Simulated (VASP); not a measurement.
# Li3Pb (Imm2) in VASP: a series of runs

Runs on Li3Pb. Level: PBEsol. Tasks: single point.

Everything below comes from runs of VASP 6.6.1. Logs are shortened: lines on timing, memory, paths and dates and some standing lists are left out, and cuts for length are marked.

## Step 1: The cell of the first run

It takes space group Imm2 (No. 44, orthorhombic). The conventional cell has a = 4.728 Å, b = 4.728 Å, c = 6.687 Å, α = 90.00°, β = 90.00°, γ = 90.00°. Li (site symmetry mm2) has 8 Li at 2.78 to 3.02 Å and 6 Pb at 3.34 Å within 3.7 Å. Within 3.7 Å of Li (site symmetry mm2) lie 10 Li at 2.78 to 3.54 Å and 4 Pb at 2.78 to 3.02 Å. Li (site symmetry mm2) has 10 Li at 2.90 to 3.54 Å and 4 Pb at 2.90 Å within 3.8 Å. Pb (site symmetry mm2) has 14 Li at 2.78 to 3.34 Å within 3.7 Å.

## Step 2: Single point, PBEsol

INCAR reads:

```
SYSTEM = Li3Pb
PREC = Accurate
ENCUT = 520
EDIFF = 1E-7
ISMEAR = -1
SIGMA = 0.1
LREAL = .FALSE.
LASPH = .TRUE.
NELM = 80
ALGO = Normal
ISIF = 2
LWAVE = .FALSE.
LCHARG = .TRUE.
GGA = PS
LELF = .TRUE.
LVHAR = .TRUE.
NBANDS = 20
```

KPOINTS reads:

```
regular mesh
0
G
  6 6 6
  0 0 0
```

POSCAR reads:

```
Li3Pb
1.0
    0.0000000000      3.3435000000      3.3435000000
    3.3435000000      0.0000000000      3.3435000000
    3.3435000000      3.3435000000      0.0000000000
Li Pb
3 1
Direct
    0.5000000000      0.5000000000      0.5000000000
    0.2799087782      0.2200912218      0.2200912218
    0.7500000000      0.7500000000      0.7500000000
    0.0000000000      0.0000000000      0.0000000000
```

Potentials or basis: VASP PAW PBE potentials, release 64 (Li_sv, Pb_d).

Started as:

```
> cat potpaw_PBE.64/Li_sv/POTCAR potpaw_PBE.64/Pb_d/POTCAR > POTCAR
> mpirun -np 1 vasp_std > vasp.out
```

OUTCAR:

```text
SYSTEM = Li3Pb
   PREC = Accurate
   ENCUT = 520
   EDIFF = 1E-7
   ISMEAR = -1
   LREAL = .FALSE.
   LASPH = .TRUE.
   NELM = 80
   ISIF = 2
   GGA = PS

 ion  position               nearest neighbor table
   1  0.500  0.500  0.500-   4 3.34   4 3.34   4 3.34   4 3.34   4 3.34   4 3.34
   2  0.280  0.220  0.220-   4 2.78   4 2.78   4 3.02   4 3.02
   3  0.750  0.750  0.750-   4 2.90   4 2.90   4 2.90   4 2.90
   4  0.000  0.000  0.000-   2 2.78   2 2.78   3 2.90   3 2.90   3 2.90   3 2.90   2 3.02   2 3.02
                             1 3.34   1 3.34   1 3.34   1 3.34   1 3.34   1 3.34

  LATTYP: Found a face centered cubic cell.
 ALAT       =     6.6870000000

  Lattice vectors:

 A1 = (   0.0000000000,   3.3435000000,   3.3435000000)
 A2 = (   3.3435000000,   0.0000000000,   3.3435000000)
 A3 = (   3.3435000000,   3.3435000000,   0.0000000000)

Analysis of symmetry for initial positions (statically):
=====================================================================
 Subroutine PRICEL returns:
 Original cell was already a primitive cell.

 Routine SETGRP: Setting up the symmetry group for a
 face centered cubic supercell.

 Subroutine GETGRP returns: Found  4 space group operations
 (whereof  4 operations were pure point group operations)
 out of a pool of 48 trial point group operations.

The static configuration has the point symmetry C_2v.

Analysis of symmetry for dynamics (positions and initial velocities):
=====================================================================
 Subroutine PRICEL returns:
 Original cell was already a primitive cell.

 Routine SETGRP: Setting up the symmetry group for a
 face centered cubic supercell.

 Subroutine GETGRP returns: Found  4 space group operations
 (whereof  4 operations were pure point group operations)
 out of a pool of 48 trial point group operations.

The dynamic configuration has the point symmetry C_2v.

 Subroutine INISYM returns: Found  4 space group operations
 (whereof  4 operations are pure point group operations),
 and found     1 'primitive' translations

----------------------------------------------------------------------------------------

                                     Primitive cell

  volume of cell :      74.7539

  direct lattice vectors                    reciprocal lattice vectors
     0.000000000  3.343500000  3.343500000    -0.149543891  0.149543891  0.149543891
     3.343500000  0.000000000  3.343500000     0.149543891 -0.149543891  0.149543891
     3.343500000  3.343500000  0.000000000     0.149543891  0.149543891 -0.149543891

  length of vectors
     4.728423046  4.728423046  4.728423046     0.259017617  0.259017617  0.259017617

  position of ions in fractional coordinates (direct lattice)
     0.500000000  0.500000000  0.500000000
     0.279908778  0.220091222  0.220091222
     0.750000000  0.750000000  0.750000000
     0.000000000  0.000000000  0.000000000

  ion indices of the primitive-cell ions
   primitive index   ion index
                 1           1
                 2           2
                 3           3
                 4           4

----------------------------------------------------------------------------------------

 KPOINTS: regular mesh

Automatic generation of k-mesh.
 Grid dimensions read from file:
 generate k-points for:    6    6    6

 Generating k-lattice:

  Cartesian coordinates                     Fractional coordinates (reciprocal lattice)
    -0.024923982  0.024923982  0.024923982     0.166666667  0.000000000  0.000000000
     0.024923982 -0.024923982  0.024923982     0.000000000  0.166666667  0.000000000
     0.024923982  0.024923982 -0.024923982     0.000000000  0.000000000  0.166666667

  Length of vectors
     0.043169603  0.043169603  0.043169603

  Shift w.r.t. Gamma in fractional coordinates (k-lattice)
     0.000000000  0.000000000  0.000000000

 Subroutine IBZKPT returns following result:
 ===========================================

 Found     46 irreducible k-points:

 Following reciprocal coordinates:
            Coordinates               Weight
  0.000000  0.000000  0.000000      1.000000
  0.166667  0.000000  0.000000      4.000000
  0.000000  0.166667  0.000000      4.000000
  0.333333  0.000000  0.000000      4.000000
  0.000000  0.333333  0.000000      4.000000
  0.500000  0.000000  0.000000      2.000000
[... 16 lines left out ...]
  0.000000 -0.166667  0.166667      2.000000
 -0.333333 -0.166667 -0.166667      2.000000
 [... further k-points ...]
   k-points           NKPTS =     46   k-points in BZ     NKDIM =     46   number of bands    NBANDS=     20
   number of dos      NEDOS =    301   number of ions     NIONS =      4
   total plane-waves  NPLWV =  46656
   dimension x,y,z NGX =    36 NGY =   36 NGZ =   36
   dimension x,y,z NGXF=    72 NGYF=   72 NGZF=   72
   ions per type =               3   1
   NGX,Y,Z   is equivalent  to a cutoff of  12.66, 12.66, 12.66 a.u.
   NGXF,Y,Z  is equivalent  to a cutoff of  25.31, 25.31, 25.31 a.u.
 SYSTEM =  Li3Pb
   PREC   = accura    normal or accurate (medium, high low for compatibility)
   ISTART =      0    job   : 0-new  1-cont  2-samecut
   ICHARG =      2    charge: 1-file 2-atom 10-const
   ISPIN  =      1    spin polarized calculation?
   LNONCOLLINEAR =      F non collinear calculations
   LSORBIT =      F    spin-orbit coupling
   LASPH  =      T    aspherical Exc in radial PAW
   ENCUT  =  520.0 eV  38.22 Ry    6.18 a.u.   8.79  8.79  8.79*2*pi/ulx,y,z
   NELM   =     80;   NELMIN=  2; NELMDL= -5     # of ELM steps
   EDIFF  = 0.1E-06   stopping-criterion for ELM
   LREAL  =      F    real-space projection
   EDIFFG = 0.1E-05   stopping-criterion for IOM
   NSW    =      0    number of steps for IOM
   IBRION =     -1    ionic relax: 0-MD 1-quasi-New 2-CG
   NFREE  =      0    steps in history (QN), initial steepest desc. (CG)
   ISIF   =      2    stress and relaxation
   ISYM   =      2    0-nonsym 1-usesym 2-fastsym
   POTIM  = 0.5000    time-step for ionic-motion
   TEBEG  =    0.0;   TEEND  =   0.0 temperature during run
   PSTRESS=    0.0 pullay stress
   NELECT =      23.0000    total number of electrons
   NUPDOWN=      -1.0000    fix difference up-down
   EMIN   =  10.00;   EMAX   =-10.00  energy-range for DOS
   EFERMI =   0.00;   METHOD = LEGACY
   ISMEAR =    -1;   SIGMA  =   0.10  broadening in eV -4-tet -1-fermi 0-gaus
   EFERMI_NEDOS =   21; number of points for ismear=-14 and -15
   IALGO  =     38    algorithm
   IMIX   =      4    mixing-type and parameters
     AMIX     =   0.40;   BMIX     =  1.00
     AMIX_MAG =   1.60;   BMIX_MAG =  1.00
  volume/ion in A,a.u.               =      18.69       126.12
  Fermi-wavevector in a.u.,A,eV,Ry     =   1.105196  2.088518 16.618959  1.221459
  Thomas-Fermi vector in A             =   2.241680
   LORBIT       =      0    0 simple, 1 ext, 2 COOP (PROOUT), +10 PAW based schemes
   GGA     = PS    functional components
   LHFCALC =     F    Hartree Fock is set to
   AEXX    =    0.0000 exact exchange contribution
   IVDW    =     0    specifies the selected vdW correction
   LEPSILON=     F    determine dielectric tensor
   LRPA    =     F    only Hartree local field effects (RPA)
 non-spin polarized calculation
  energy-cutoff  :      520.00
  volume of cell :       74.75
 maximum number of plane-waves:      2044
   NGX = 17   NGY = 17   NGZ = 17

 number of electron      23.0000027 magnetization

 Free energy of the ion-electron system (eV)
  ---------------------------------------------------
  ext. energy  EPLUGINS =         0.00000000
  ---------------------------------------------------
  free energy    TOTEN  =       -11.26156768 eV

  energy without entropy =      -11.21898590  energy(sigma->0) =      -11.24027679

 E-fermi :   3.4319     XC(G=0):  -8.7939

 val. band max:        3.3791314854   @ k =   0.1667   0.0000   0.3333
 cond. band min:       3.4522561992   @ k =   0.0000   0.3333   0.1667
 fundamental gap:      0.0731247137
 Fermi energy:         3.4319426520

 k-point     1 :       0.0000    0.0000    0.0000
  band No.  band energies     occupation
      1     -42.3379      2.00000
      2     -41.8445      2.00000
      3     -41.8344      2.00000
      4     -12.6982      2.00000
      5     -12.6968      2.00000
      6     -12.6930      2.00000
[... 12 lines left out ...]
     19       8.6509      0.00000
     20      11.4556      0.00000

 k-point     2 :       0.1667    0.0000    0.0000
  band No.  band energies     occupation
      1     -42.3378      2.00000
      2     -41.8442      2.00000
      3     -41.8349      2.00000
      4     -12.6954      2.00000
      5     -12.6937      2.00000
      6     -12.6901      2.00000
[... 12 lines left out ...]
     19       9.1702      0.00000
     20      12.2759      0.00000

 k-point     3 :       0.0000    0.1667    0.0000
  band No.  band energies     occupation
      1     -42.3378      2.00000
      2     -41.8442      2.00000
      3     -41.8348      2.00000
      4     -12.6951      2.00000
      5     -12.6941      2.00000
      6     -12.6906      2.00000
[... 12 lines left out ...]
     19       9.0582      0.00000
     20      12.2807      0.00000

 k-point     4 :       0.3333    0.0000    0.0000
  band No.  band energies     occupation
      1     -42.3376      2.00000
      2     -41.8434      2.00000
      3     -41.8357      2.00000
      4     -12.6898      2.00000
      5     -12.6885      2.00000
      6     -12.6856      2.00000
[... 12 lines left out ...]
     19      11.5469      0.00000
     20      13.7215      0.00000

 k-point     5 :       0.0000    0.3333    0.0000
  band No.  band energies     occupation
      1     -42.3375      2.00000
      2     -41.8436      2.00000
      3     -41.8357      2.00000
      4     -12.6903      2.00000
      5     -12.6894      2.00000
      6     -12.6861      2.00000
[... 12 lines left out ...]
     19      11.4877      0.00000
     20      13.8162      0.00000

 k-point     6 :       0.5000    0.0000    0.0000
  band No.  band energies     occupation
      1     -42.3375      2.00000
      2     -41.8430      2.00000
      3     -41.8362      2.00000
      4     -12.6875      2.00000
      5     -12.6863      2.00000
      6     -12.6842      2.00000
[... 12 lines left out ...]
     19      12.5538      0.00000
     20      12.7611      0.00000

 k-point     7 :       0.0000    0.5000    0.0000
  band No.  band energies     occupation
      1     -42.3374      2.00000
      2     -41.8432      2.00000
      3     -41.8362      2.00000
      4     -12.6886      2.00000
      5     -12.6876      2.00000
      6     -12.6841      2.00000
[... 12 lines left out ...]
     19      12.4416      0.00000
     20      12.5077      0.00000
[... 277 lines left out ...]
 k-point    20 :       0.1667    0.0000   -0.3333
  band No.  band energies     occupation
      1     -42.3374      2.00000
      2     -41.8433      2.00000
      3     -41.8361      2.00000
      4     -12.6877      2.00000
      5     -12.6855      2.00000
      6     -12.6830      2.00000
[... 12 lines left out ...]
     19      12.1334      0.00000
     20      13.4585      0.00000

 k-point    21 :       0.5000   -0.1667   -0.1667
  band No.  band energies     occupation
      1     -42.3375      2.00000
      2     -41.8432      2.00000
      3     -41.8361      2.00000
      4     -12.6874      2.00000
      5     -12.6855      2.00000
      6     -12.6814      2.00000
[... 12 lines left out ...]
     19      12.0399      0.00000
     20      13.4422      0.00000

 k-point    22 :      -0.1667    0.1667    0.0000
  band No.  band energies     occupation
      1     -42.3376      2.00000
      2     -41.8438      2.00000
      3     -41.8353      2.00000
      4     -12.6918      2.00000
      5     -12.6902      2.00000
      6     -12.6863      2.00000
[... 12 lines left out ...]
     19      10.9618      0.00000
     20      12.8714      0.00000

 k-point    23 :       0.0000   -0.1667    0.1667
  band No.  band energies     occupation
      1     -42.3376      2.00000
      2     -41.8439      2.00000
      3     -41.8353      2.00000
      4     -12.6916      2.00000
      5     -12.6894      2.00000
      6     -12.6882      2.00000
[... 12 lines left out ...]
     19      10.8404      0.00000
     20      12.9097      0.00000

 k-point    24 :      -0.3333   -0.1667   -0.1667
  band No.  band energies     occupation
      1     -42.3377      2.00000
      2     -41.8437      2.00000
      3     -41.8353      2.00000
      4     -12.6917      2.00000
      5     -12.6889      2.00000
      6     -12.6865      2.00000
[... 12 lines left out ...]
     19      11.0261      0.00000
     20      12.8550      0.00000

 [... further k-points ...]

------------------------ aborting loop because EDIFF is reached ----------------------------------------

  FORCE on cell =-STRESS in cart. coord.  units (eV):
  Direction    XX          YY          ZZ          XY          YZ          ZX
  --------------------------------------------------------------------------------------
  -------------------------------------------------------------------------------------
  Total       -0.3364912     -0.2709904     -0.2709904     -0.0000000      0.1151378      0.0000000
  in kB       -7.2119101     -5.8080527     -5.8080527     -0.0000000      2.4677115      0.0000000
  external PRESSURE =      -6.2760052 kB  Pullay stress =       0.0000000 kB

 VOLUME and BASIS-vectors are now :
 -----------------------------------------------------------------------------
  energy-cutoff  :      520.00
  volume of cell :       74.75
      direct lattice vectors                 reciprocal lattice vectors
     0.000000000  3.343500000  3.343500000    -0.149543891  0.149543891  0.149543891
     3.343500000  0.000000000  3.343500000     0.149543891 -0.149543891  0.149543891
     3.343500000  3.343500000  0.000000000     0.149543891  0.149543891 -0.149543891

 POSITION                                       TOTAL-FORCE (eV/Angst)
 -----------------------------------------------------------------------------------
      3.34350      3.34350      3.34350        -0.130287      0.000000      0.000000
      1.47175      1.67175      1.67175         0.425148      0.000000      0.000000
      5.01525      5.01525      5.01525        -0.017232      0.000000      0.000000
      0.00000      0.00000      0.00000        -0.277629      0.000000      0.000000
 -----------------------------------------------------------------------------------
    total drift:                                0.000784      0.000000      0.000001

  FREE ENERGIE OF THE ION-ELECTRON SYSTEM (eV)
  ---------------------------------------------------
  free  energy   TOTEN  =       -11.2615676790 eV

  energy  without entropy=      -11.2189859048  energy(sigma->0) =      -11.24027679
```

Wall time 1.8 min (1 thread of AMD EPYC 7R13, shared host); peak memory 0.2 GiB.

What came out:

- Free energy: -11.2616 eV
- Largest force: 0.425 eV/Å
- Band gap on the k mesh: zero (an odd number of electrons rules out a gap without spin polarisation)

Forces on the atoms (eV/Å):
```
Li  -0.130  0.000  0.000
Li   0.425  0.000  0.000
Li  -0.017  0.000  0.000
Pb  -0.278  0.000  0.000
```

Caveat: the cutoff is under 1.25 times the usual one of these potentials, so pressure, stress and relaxed cells hold a basis-set (Pulay) error; the PAW data sets were made with another functional, which shifts forces and pressure a little; spin-orbit coupling is left out, which moves the levels of the heavy elements.

## Step 3: Single point, PBEsol

INCAR reads:

```
PREC = Accurate
ENCUT = 520
EDIFF = 1E-6
ISMEAR = -1
SIGMA = 0.1
LREAL = F
LASPH = T
NELM = 60
ALGO = Normal
ISIF = 2
LWAVE = F
LCHARG = T
GGA = PS
LELF = T
LVHAR = T
NBANDS = 20
```

KPOINTS reads:

```
Automatic mesh
0
Gamma
  6 6 6
```

POSCAR, as its differences from that of step 2:

```diff
@@ -9,3 +9,3 @@
     0.5000000000      0.5000000000      0.5000000000
-    0.2799087782      0.2200912218      0.2200912218
+    0.2200912218      0.2799087782      0.2799087782
     0.7500000000      0.7500000000      0.7500000000
```

Potentials or basis: VASP PAW PBE potentials, release 64 (Li_sv, Pb_d).

Started as:

```
> cat potpaw_PBE.64/Li_sv/POTCAR potpaw_PBE.64/Pb_d/POTCAR > POTCAR
> mpirun -np 1 vasp_std > vasp.out
```

Run time: 89 s. Hardware: 1 thread of AMD EPYC 7R13, shared host; peak memory 0.2 GiB.

It converged, with:

```
Free energy            : -11.2616 eV
Largest force          : 0.425 eV/Å
Band gap on the k mesh : zero (an odd number of electrons rules out a gap without spin polarisation)
```

Forces on the atoms (eV/Å):
```
Li   0.130  0.000  0.000
Li  -0.425  0.000  0.000
Li   0.017  0.000  0.000
Pb   0.278  0.000  0.000
```

Levels at points of the mesh, in eV from the Fermi level:
```csv
k point,band 8,band 9,band 10,band 11,band 12,band 13,band 14,band 15,band 16,band 17
"(0.00, 0.00, 0.00)",-16.09,-8.78,1.21,1.36,1.40,2.40,3.57,3.61,3.61,4.96
"(0.50, 0.00, 0.00)",-16.09,-8.09,-3.06,0.42,0.68,2.57,2.67,2.85,5.95,8.28
"(0.00, 0.50, 0.00)",-16.09,-8.11,-3.06,0.44,0.66,2.62,2.66,2.92,5.98,8.10
"(0.50, 0.50, 0.00)",-16.08,-7.84,-2.54,-1.24,-1.24,1.15,3.54,7.78,7.80,8.99
"(0.00, 0.50, 0.50)",-16.08,-7.83,-2.55,-1.29,-1.23,1.17,3.59,7.68,7.80,9.07
```

Caveat: the cutoff is under 1.25 times the usual one of these potentials, so pressure, stress and relaxed cells hold a basis-set (Pulay) error; the PAW data sets were made with another functional, which shifts forces and pressure a little; spin-orbit coupling is left out, which moves the levels of the heavy elements.
